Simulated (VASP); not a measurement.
# GdZn in VASP: notebook

GdZn is run at these levels: PBEsol; tasks: single point.

Program: VASP 6.6.1. These are calculated values, not measurements. Logs are shortened: lines on timing, memory, paths and dates and some standing lists are left out, and cuts for length are marked.

## (1) The cell of the first run

Symmetry: Pm-3m, No. 221, cubic system. The conventional cell has a = 3.618 Å, b = 3.618 Å, c = 3.618 Å, α = 90.00°, β = 90.00°, γ = 90.00°. Gd (site symmetry m-3m) has 8 Zn at 3.13 Å and 6 Gd at 3.62 Å within 4.1 Å. Zn (site symmetry m-3m) has 8 Gd at 3.13 Å and 6 Zn at 3.62 Å within 4.1 Å.

## (2) Single point, PBEsol, collinear spin, ferromagnetic start

Contents of INCAR:

```
  PREC = Accurate
  ENCUT = 520
  EDIFF = 1E-7
  ISMEAR = -1
  SIGMA = 0.15
  LREAL = False
  LASPH = True
  NELM = 150
  ALGO = Normal
  ISIF = 2
  LWAVE = False
  LCHARG = False
  ISPIN = 2
  MAGMOM = 4.9 0
  LORBIT = 11
  LMAXMIX = 6
  GGA = PS
  NBANDS = 26
```

Contents of KPOINTS:

```
regular mesh
0
Gamma
  6 6 6
```

Contents of POSCAR:

```
GdZn
1.0
    3.6180000000      0.0000000000      0.0000000000
    0.0000000000      3.6180000000      0.0000000000
    0.0000000000      0.0000000000      3.6180000000
Gd Zn
1 1
Direct
    0.0000000000      0.0000000000      0.0000000000
    0.5000000000      0.5000000000      0.5000000000
```

Potentials or basis: VASP PAW PBE potentials, release 64 (Gd, Zn).

Started as:

```
cat potpaw_PBE.64/Gd/POTCAR potpaw_PBE.64/Zn/POTCAR > POTCAR
mpirun -np 1 vasp_std > vasp.out
```

OUTCAR:

```text
PREC = Accurate
   ENCUT = 520
   EDIFF = 1E-7
   ISMEAR = -1
   LREAL = False
   LASPH = True
   NELM = 150
   ISIF = 2
   ISPIN = 2
   LORBIT = 11
   GGA = PS

 ion  position               nearest neighbor table
   1  0.000  0.000  0.000-   2 3.13   2 3.13   2 3.13   2 3.13   2 3.13   2 3.13   2 3.13   2 3.13

   2  0.500  0.500  0.500-   1 3.13   1 3.13   1 3.13   1 3.13   1 3.13   1 3.13   1 3.13   1 3.13

  LATTYP: Found a simple cubic cell.
 ALAT       =     3.6180000000

  Lattice vectors:

 A1 = (   3.6180000000,   0.0000000000,   0.0000000000)
 A2 = (   0.0000000000,   3.6180000000,   0.0000000000)
 A3 = (   0.0000000000,   0.0000000000,   3.6180000000)

Analysis of symmetry for initial positions (statically):
=====================================================================
 Subroutine PRICEL returns:
 Original cell was already a primitive cell.

 Routine SETGRP: Setting up the symmetry group for a
 simple cubic supercell.

 Subroutine GETGRP returns: Found 48 space group operations
 (whereof 48 operations were pure point group operations)
 out of a pool of 48 trial point group operations.

The static configuration has the point symmetry O_h .

Analysis of symmetry for dynamics (positions and initial velocities):
=====================================================================
 Subroutine PRICEL returns:
 Original cell was already a primitive cell.

 Routine SETGRP: Setting up the symmetry group for a
 simple cubic supercell.

 Subroutine GETGRP returns: Found 48 space group operations
 (whereof 48 operations were pure point group operations)
 out of a pool of 48 trial point group operations.

The dynamic configuration has the point symmetry O_h .

Analysis of structural, dynamic, and magnetic symmetry:
=====================================================================
 Subroutine PRICEL returns:
 Original cell was already a primitive cell.

 Routine SETGRP: Setting up the symmetry group for a
 simple cubic supercell.

 Subroutine GETGRP returns: Found 48 space group operations
 (whereof 48 operations were pure point group operations)
 out of a pool of 48 trial point group operations.

The overall configuration has the point symmetry O_h .

 Subroutine INISYM returns: Found 48 space group operations
 (whereof 48 operations are pure point group operations),
 and found     1 'primitive' translations

[... 110 lines left out ...]
  volume/ion in A,a.u.               =      23.68       159.80
  Fermi-wavevector in a.u.,A,eV,Ry     =   1.405983  2.656922 26.895830  1.976788
  Thomas-Fermi vector in A             =   2.528389
   LORBIT       =     11    0 simple, 1 ext, 2 COOP (PROOUT), +10 PAW based schemes
   GGA     = PS    functional components
   LHFCALC =     F    Hartree Fock is set to
   AEXX    =    0.0000 exact exchange contribution
   IVDW    =     0    specifies the selected vdW correction
   LEPSILON=     F    determine dielectric tensor
   LRPA    =     F    only Hartree local field effects (RPA)
 spin polarized calculation
  energy-cutoff  :      520.00
  volume of cell :       47.36
 maximum number of plane-waves:      1328
 NGX is ok and might be reduce to    28
   NGX = 13   NGY = 13   NGZ = 13

 number of electron      29.9999975 magnetization       7.3669078

 Free energy of the ion-electron system (eV)
  ---------------------------------------------------
  ext. energy  EPLUGINS =         0.00000000
  ---------------------------------------------------
  free energy    TOTEN  =       -14.37141564 eV

  energy without entropy =      -14.20733066  energy(sigma->0) =      -14.28937315

 E-fermi :   2.7755     XC(G=0): -10.7230

 val. band max:        2.7658823433   @ k =   0.5000   0.0000   0.0000
 cond. band min:       2.7910912646   @ k =   0.5000   0.5000   0.0000
 fundamental gap:      0.0252089213
 Fermi energy:         2.7754695703

 spin component 1

 k-point     1 :       0.0000    0.0000    0.0000
  band No.  band energies     occupation
      1     -42.2596      1.00000
      2     -19.5194      1.00000
      3     -19.5194      1.00000
      4     -19.5194      1.00000
      5      -4.3131      1.00000
      6      -4.3131      1.00000
[... 569 lines left out ...]
     25       8.6287      0.00000
     26      12.2085      0.00000
 Fermi energy:         2.7754695703

 spin component 2

 k-point     1 :       0.0000    0.0000    0.0000
  band No.  band energies     occupation
      1     -39.1092      1.00000
      2     -17.2010      1.00000
      3     -17.2010      1.00000
      4     -17.2010      1.00000
      5      -4.2852      1.00000
      6      -4.2852      1.00000
[... 569 lines left out ...]
     25      10.1109      0.00000
     26      13.4052      0.00000

------------------------ aborting loop because EDIFF is reached ----------------------------------------

  FORCE on cell =-STRESS in cart. coord.  units (eV):
  Direction    XX          YY          ZZ          XY          YZ          ZX
  --------------------------------------------------------------------------------------
  -------------------------------------------------------------------------------------
  Total       -0.9338342     -0.9338342     -0.9338342      0.0000000     -0.0000000      0.0000000
  in kB      -31.5918228    -31.5918228    -31.5918228      0.0000000     -0.0000000      0.0000000
  external PRESSURE =     -31.5918228 kB  Pullay stress =       0.0000000 kB

 VOLUME and BASIS-vectors are now :
 -----------------------------------------------------------------------------
  energy-cutoff  :      520.00
  volume of cell :       47.36
      direct lattice vectors                 reciprocal lattice vectors
     3.618000000  0.000000000  0.000000000     0.276395799  0.000000000  0.000000000
     0.000000000  3.618000000  0.000000000     0.000000000  0.276395799  0.000000000
     0.000000000  0.000000000  3.618000000     0.000000000  0.000000000  0.276395799

 POSITION                                       TOTAL-FORCE (eV/Angst)
 -----------------------------------------------------------------------------------
      0.00000      0.00000      0.00000         0.000000      0.000000      0.000000
      1.80900      1.80900      1.80900         0.000000      0.000000      0.000000
 -----------------------------------------------------------------------------------
    total drift:                                0.000000      0.000000      0.000000

  FREE ENERGIE OF THE ION-ELECTRON SYSTEM (eV)
  ---------------------------------------------------
  free  energy   TOTEN  =       -14.3714156388 eV

  energy  without entropy=      -14.2073306620  energy(sigma->0) =      -14.28937315

 total charge

# of ion       s       p       d       f       tot
--------------------------------------------------
    1        2.047   5.571   0.537   7.034  15.190
    2        0.684   0.390   9.688   0.000  10.762
--------------------------------------------------
tot          2.732   5.962  10.225   7.034  25.952

 magnetization (x)

# of ion       s       p       d       f       tot
--------------------------------------------------
    1        0.002  -0.059   0.178   6.753   6.873
    2       -0.021   0.017   0.010   0.000   0.006
--------------------------------------------------
tot         -0.019  -0.042   0.187   6.753   6.879
```

Run time: 54 s. Hardware: 1 thread of Intel Xeon 6975P-C (Granite Rapids), shared host; peak memory 0.2 GiB.

Results:

```yaml
Free_energy: -14.3714 eV
Pressure: -3.2 GPa
Net_moment: 7.37 μB per cell
Site_moments: Gd +6.87; Zn +0.01 μB
Valence_electrons_inside_the_program's_atomic_spheres: Gd 15.19; Zn 10.76
```

Caveat: the PAW data sets were made with another functional, which shifts forces and pressure a little; spin-orbit coupling is left out, which moves the levels of the heavy elements; without U or exact exchange the f levels are misplaced, which can shift volumes.

## (3) Single point, PBEsol, collinear spin, ferromagnetic start

Contents of INCAR:

```
SYSTEM = GdZn
  ALGO = Normal
  EDIFF = 1E-7
  ENCUT = 520
  GGA = PS
  ISIF = 2
  ISMEAR = -1
  ISPIN = 2
  LASPH = .True.
  LCHARG = .False.
  LMAXMIX = 6
  LORBIT = 11
  LREAL = .False.
  LWAVE = .False.
  MAGMOM = 4.9 0
  NBANDS = 26
  NELM = 150
  PREC = Accurate
  SIGMA = 0.15
```

Contents of KPOINTS:

```
k-points
0
Gamma
  6 6 6
  0 0 0
```

Changes to POSCAR since step 2:

```diff
@@ -8,3 +8,3 @@
 Direct
-    0.0000000000      0.0000000000      0.0000000000
+    0.0000000000      0.0000000000     -0.0276395799
     0.5000000000      0.5000000000      0.5000000000
```

Potentials or basis: VASP PAW PBE potentials, release 64 (Gd, Zn).

Started as:

```
cat potpaw_PBE.64/Gd/POTCAR potpaw_PBE.64/Zn/POTCAR > POTCAR
mpirun -np 1 vasp_std > vasp.out
```

It took 98 s on 1 thread of Intel Xeon 6975P-C (Granite Rapids), shared host; peak memory 0.24 GiB.

Results (log left out):

| Item | Value |
| --- | --- |
| Free energy | -14.3591 eV |
| Pressure | -3.0 GPa |
| Largest force | 0.246 eV/Å |
| Net moment | 7.37 μB per cell |
| Site moments | Gd +6.87; Zn +0.01 μB |
| Valence electrons inside the program's atomic spheres | Gd 15.19; Zn 10.76 |

Forces on the atoms (eV/Å):
```
Gd   0.000  0.000  0.246
Zn   0.000  0.000 -0.246
```

Stress tensor (GPa, compression positive):
```
-3.01  0.00  0.00
 0.00 -3.01  0.00
 0.00  0.00 -3.09
```

Levels at points of the mesh, in eV from the Fermi level:
Spin up:
| k point | band 16 | band 17 | band 18 | band 19 | band 20 | band 21 | band 22 | band 23 |
| --- | --- | --- | --- | --- | --- | --- | --- | --- |
| (0.00, 0.00, 0.00) | -4.43 | -4.39 | -0.47 | -0.45 | 4.21 | 4.21 | 4.25 | 4.79 |
| (0.50, 0.00, 0.00) | -4.37 | -3.85 | -3.57 | -0.01 | 1.18 | 1.20 | 4.41 | 5.64 |
| (0.00, 0.00, 0.50) | -4.37 | -3.90 | -3.52 | -0.01 | 1.19 | 1.19 | 4.40 | 5.66 |
| (0.50, 0.50, 0.00) | -4.36 | -4.14 | -0.23 | 0.02 | 0.02 | 2.62 | 2.62 | 5.69 |
| (0.00, 0.50, 0.50) | -4.36 | -4.13 | -0.31 | 0.01 | 0.11 | 2.60 | 2.62 | 5.69 |
| (0.50, 0.50, 0.50) | -4.37 | -2.13 | -2.09 | -2.09 | -0.45 | 5.38 | 5.38 | 5.40 |
Spin down:
| k point | band 7 | band 8 | band 9 | band 10 | band 11 | band 12 | band 13 | band 14 | band 15 | band 16 |
| --- | --- | --- | --- | --- | --- | --- | --- | --- | --- | --- |
| (0.00, 0.00, 0.00) | -6.90 | -6.90 | -6.90 | -6.72 | 0.47 | 0.50 | 0.71 | 0.71 | 0.72 | 0.73 |
| (0.50, 0.00, 0.00) | -6.92 | -6.89 | -6.89 | -3.70 | -2.99 | 0.63 | 0.72 | 0.77 | 0.77 | 0.82 |
| (0.00, 0.00, 0.50) | -6.92 | -6.89 | -6.89 | -3.73 | -2.97 | 0.63 | 0.72 | 0.77 | 0.77 | 0.82 |
| (0.50, 0.50, 0.00) | -6.98 | -6.98 | -6.77 | -3.91 | 0.06 | 0.06 | 0.69 | 0.72 | 0.74 | 0.74 |
| (0.00, 0.50, 0.50) | -6.98 | -6.98 | -6.77 | -3.89 | 0.03 | 0.05 | 0.69 | 0.71 | 0.74 | 0.75 |
| (0.50, 0.50, 0.50) | -6.96 | -6.77 | -6.76 | -1.72 | -1.65 | -1.65 | -1.08 | 0.76 | 0.76 | 0.76 |

Caveat: the PAW data sets were made with another functional, which shifts forces and pressure a little; spin-orbit coupling is left out, which moves the levels of the heavy elements; without U or exact exchange the f levels are misplaced, which can shift volumes.

## (4) Single point, PBEsol, collinear spin, ferromagnetic start

Contents of INCAR:

```
SYSTEM = GdZn
  PREC = Accurate
  ENCUT = 520
  EDIFF = 1E-6
  ISMEAR = -1
  SIGMA = 0.15
  LREAL = .FALSE.
  LASPH = .TRUE.
  NELM = 150
  ALGO = Normal
  ISIF = 2
  LWAVE = .FALSE.
  LCHARG = .TRUE.
  ISPIN = 2
  MAGMOM = 4.9 0
  LORBIT = 11
  LMAXMIX = 6
  GGA = PS
  LELF = .TRUE.
  LVHAR = .TRUE.
  NBANDS = 26
```

Contents of KPOINTS:

```
Automatic mesh
0
G
  6 6 6
  0 0 0
```

Changes to POSCAR since step 3:

```diff
@@ -8,3 +8,3 @@
 Direct
-    0.0000000000      0.0000000000     -0.0276395799
+    0.0000000000      0.0000000000      0.0276395799
     0.5000000000      0.5000000000      0.5000000000
```

Potentials or basis: VASP PAW PBE potentials, release 64 (Gd, Zn).

Started as:

```
cat potpaw_PBE.64/Gd/POTCAR potpaw_PBE.64/Zn/POTCAR > POTCAR
mpirun -np 1 vasp_std > vasp.out
```

OUTCAR:

```text
SYSTEM = GdZn
   PREC = Accurate
   ENCUT = 520
   EDIFF = 1E-6
   ISMEAR = -1
   LREAL = .FALSE.
   LASPH = .TRUE.
   NELM = 150
   ISIF = 2
   ISPIN = 2
   LORBIT = 11
   GGA = PS

 ion  position               nearest neighbor table
   1  0.000  0.000  0.028-   2 3.08   2 3.08   2 3.08   2 3.08   2 3.19   2 3.19   2 3.19   2 3.19

   2  0.500  0.500  0.500-   1 3.08   1 3.08   1 3.08   1 3.08   1 3.19   1 3.19   1 3.19   1 3.19

  LATTYP: Found a simple cubic cell.
 ALAT       =     3.6180000000

  Lattice vectors:

 A1 = (   3.6180000000,   0.0000000000,   0.0000000000)
 A2 = (   0.0000000000,   3.6180000000,   0.0000000000)
 A3 = (   0.0000000000,   0.0000000000,   3.6180000000)

Analysis of symmetry for initial positions (statically):
=====================================================================
 Subroutine PRICEL returns:
 Original cell was already a primitive cell.

 Routine SETGRP: Setting up the symmetry group for a
 simple cubic supercell.

 Subroutine GETGRP returns: Found  8 space group operations
 (whereof  8 operations were pure point group operations)
 out of a pool of 48 trial point group operations.

The static configuration has the point symmetry C_4v.

Analysis of symmetry for dynamics (positions and initial velocities):
=====================================================================
 Subroutine PRICEL returns:
 Original cell was already a primitive cell.

 Routine SETGRP: Setting up the symmetry group for a
 simple cubic supercell.

 Subroutine GETGRP returns: Found  8 space group operations
 (whereof  8 operations were pure point group operations)
 out of a pool of 48 trial point group operations.

The dynamic configuration has the point symmetry C_4v.

Analysis of structural, dynamic, and magnetic symmetry:
[... 152 lines left out ...]
  ---------------------------------------------------
  ext. energy  EPLUGINS =         0.00000000
  ---------------------------------------------------
  free energy    TOTEN  =       -14.35911408 eV

  energy without entropy =      -14.19556756  energy(sigma->0) =      -14.27734082

 E-fermi :   2.7731     XC(G=0): -10.7215

 val. band max:        2.7677719777   @ k =   0.5000   0.0000   0.0000
 cond. band min:       2.7862014550   @ k =   0.0000   0.5000   0.5000
 fundamental gap:      0.0184294773
 Fermi energy:         2.7730726267

 spin component 1

 k-point     1 :       0.0000    0.0000    0.0000
  band No.  band energies     occupation
      1     -42.2596      1.00000
      2     -19.5200      1.00000
      3     -19.5200      1.00000
      4     -19.5197      1.00000
      5      -4.3230      1.00000
      6      -4.3183      1.00000
[... 685 lines left out ...]
     25      11.0289      0.00000
     26      12.4099      0.00000

 [... further k-points ...]

 spin component 2

 k-point     1 :       0.0000    0.0000    0.0000
  band No.  band energies     occupation
      1     -39.1092      1.00000
      2     -17.2020      1.00000
      3     -17.2020      1.00000
      4     -17.2018      1.00000
      5      -4.2944      1.00000
      6      -4.2906      1.00000
[... 685 lines left out ...]
     25      11.8842      0.00000
     26      13.0411      0.00000

 [... further k-points ...]

------------------------ aborting loop because EDIFF is reached ----------------------------------------

  FORCE on cell =-STRESS in cart. coord.  units (eV):
  Direction    XX          YY          ZZ          XY          YZ          ZX
  --------------------------------------------------------------------------------------
  -------------------------------------------------------------------------------------
  Total       -0.8938326     -0.8938326     -0.9160750      0.0000000     -0.0000000      0.0000000
  in kB      -30.2385576    -30.2385576    -30.9910247      0.0000000     -0.0000000      0.0000000
  external PRESSURE =     -30.4893799 kB  Pullay stress =       0.0000000 kB

 VOLUME and BASIS-vectors are now :
 -----------------------------------------------------------------------------
  energy-cutoff  :      520.00
  volume of cell :       47.36
      direct lattice vectors                 reciprocal lattice vectors
     3.618000000  0.000000000  0.000000000     0.276395799  0.000000000  0.000000000
     0.000000000  3.618000000  0.000000000     0.000000000  0.276395799  0.000000000
     0.000000000  0.000000000  3.618000000     0.000000000  0.000000000  0.276395799

 POSITION                                       TOTAL-FORCE (eV/Angst)
 -----------------------------------------------------------------------------------
      0.00000      0.00000      0.10000        -0.000000     -0.000000     -0.246449
      1.80900      1.80900      1.80900         0.000000      0.000000      0.246449
 -----------------------------------------------------------------------------------
    total drift:                                0.000000      0.000000      0.000191

  FREE ENERGIE OF THE ION-ELECTRON SYSTEM (eV)
  ---------------------------------------------------
  free  energy   TOTEN  =       -14.3591140762 eV

  energy  without entropy=      -14.1955675642  energy(sigma->0) =      -14.27734082

 total charge

# of ion       s       p       d       f       tot
--------------------------------------------------
    1        2.048   5.571   0.538   7.034  15.191
    2        0.686   0.391   9.688   0.000  10.764
--------------------------------------------------
tot          2.733   5.962  10.226   7.034  25.955

 magnetization (x)

# of ion       s       p       d       f       tot
--------------------------------------------------
    1        0.002  -0.059   0.177   6.753   6.873
    2       -0.021   0.017   0.010   0.000   0.006
--------------------------------------------------
tot         -0.019  -0.042   0.187   6.753   6.879
```

OSZICAR:

```text
N       E                     dE             d eps       ncg     rms          rms(c)
DAV:   1     0.167505026653E+03    0.16751E+03   -0.11100E+04  5570   0.571E+03
DAV:   2     0.159510615106E+02   -0.15155E+03   -0.13075E+03  5270   0.374E+02
DAV:   3    -0.873248360209E+01   -0.24684E+02   -0.23876E+02  6042   0.131E+02
[... 13 lines left out ...]
DAV:  17    -0.143591291678E+02    0.12435E-04   -0.40409E-04  6888   0.538E-01    0.439E-01
DAV:  18    -0.143591610808E+02   -0.31913E-04   -0.13165E-04  7190   0.681E-02    0.100E-01
DAV:  19    -0.143591397330E+02    0.21348E-04   -0.23456E-05  6582   0.123E-01    0.949E-02
DAV:  20    -0.143591174438E+02    0.22289E-04   -0.22325E-05  6104   0.140E-01    0.914E-02
DAV:  21    -0.143591139483E+02    0.34955E-05   -0.11833E-05  7086   0.799E-02    0.276E-02
DAV:  22    -0.143591140762E+02   -0.12795E-06   -0.14622E-06  4446   0.966E-03
   1 F= -.14359114E+02 E0= -.14277341E+02  d E =-.163547E+00  mag=     7.3666
```

Wall time 1.7 min (1 thread of Intel Xeon 6975P-C (Granite Rapids), shared host); peak memory 0.23 GiB.

What came out:

- Free energy: -14.3591 eV
- Pressure: -3.0 GPa
- Largest force: 0.246 eV/Å
- Net moment: 7.37 μB per cell
- Site moments: Gd +6.87; Zn +0.01 μB
- Valence electrons inside the program's atomic spheres: Gd 15.19; Zn 10.76

Forces on the atoms (eV/Å):
```
Gd   0.000  0.000 -0.246
Zn   0.000  0.000  0.246
```

Caveat: the PAW data sets were made with another functional, which shifts forces and pressure a little; spin-orbit coupling is left out, which moves the levels of the heavy elements; without U or exact exchange the f levels are misplaced, which can shift volumes. The state reached can hang on the start; a lower one may exist.
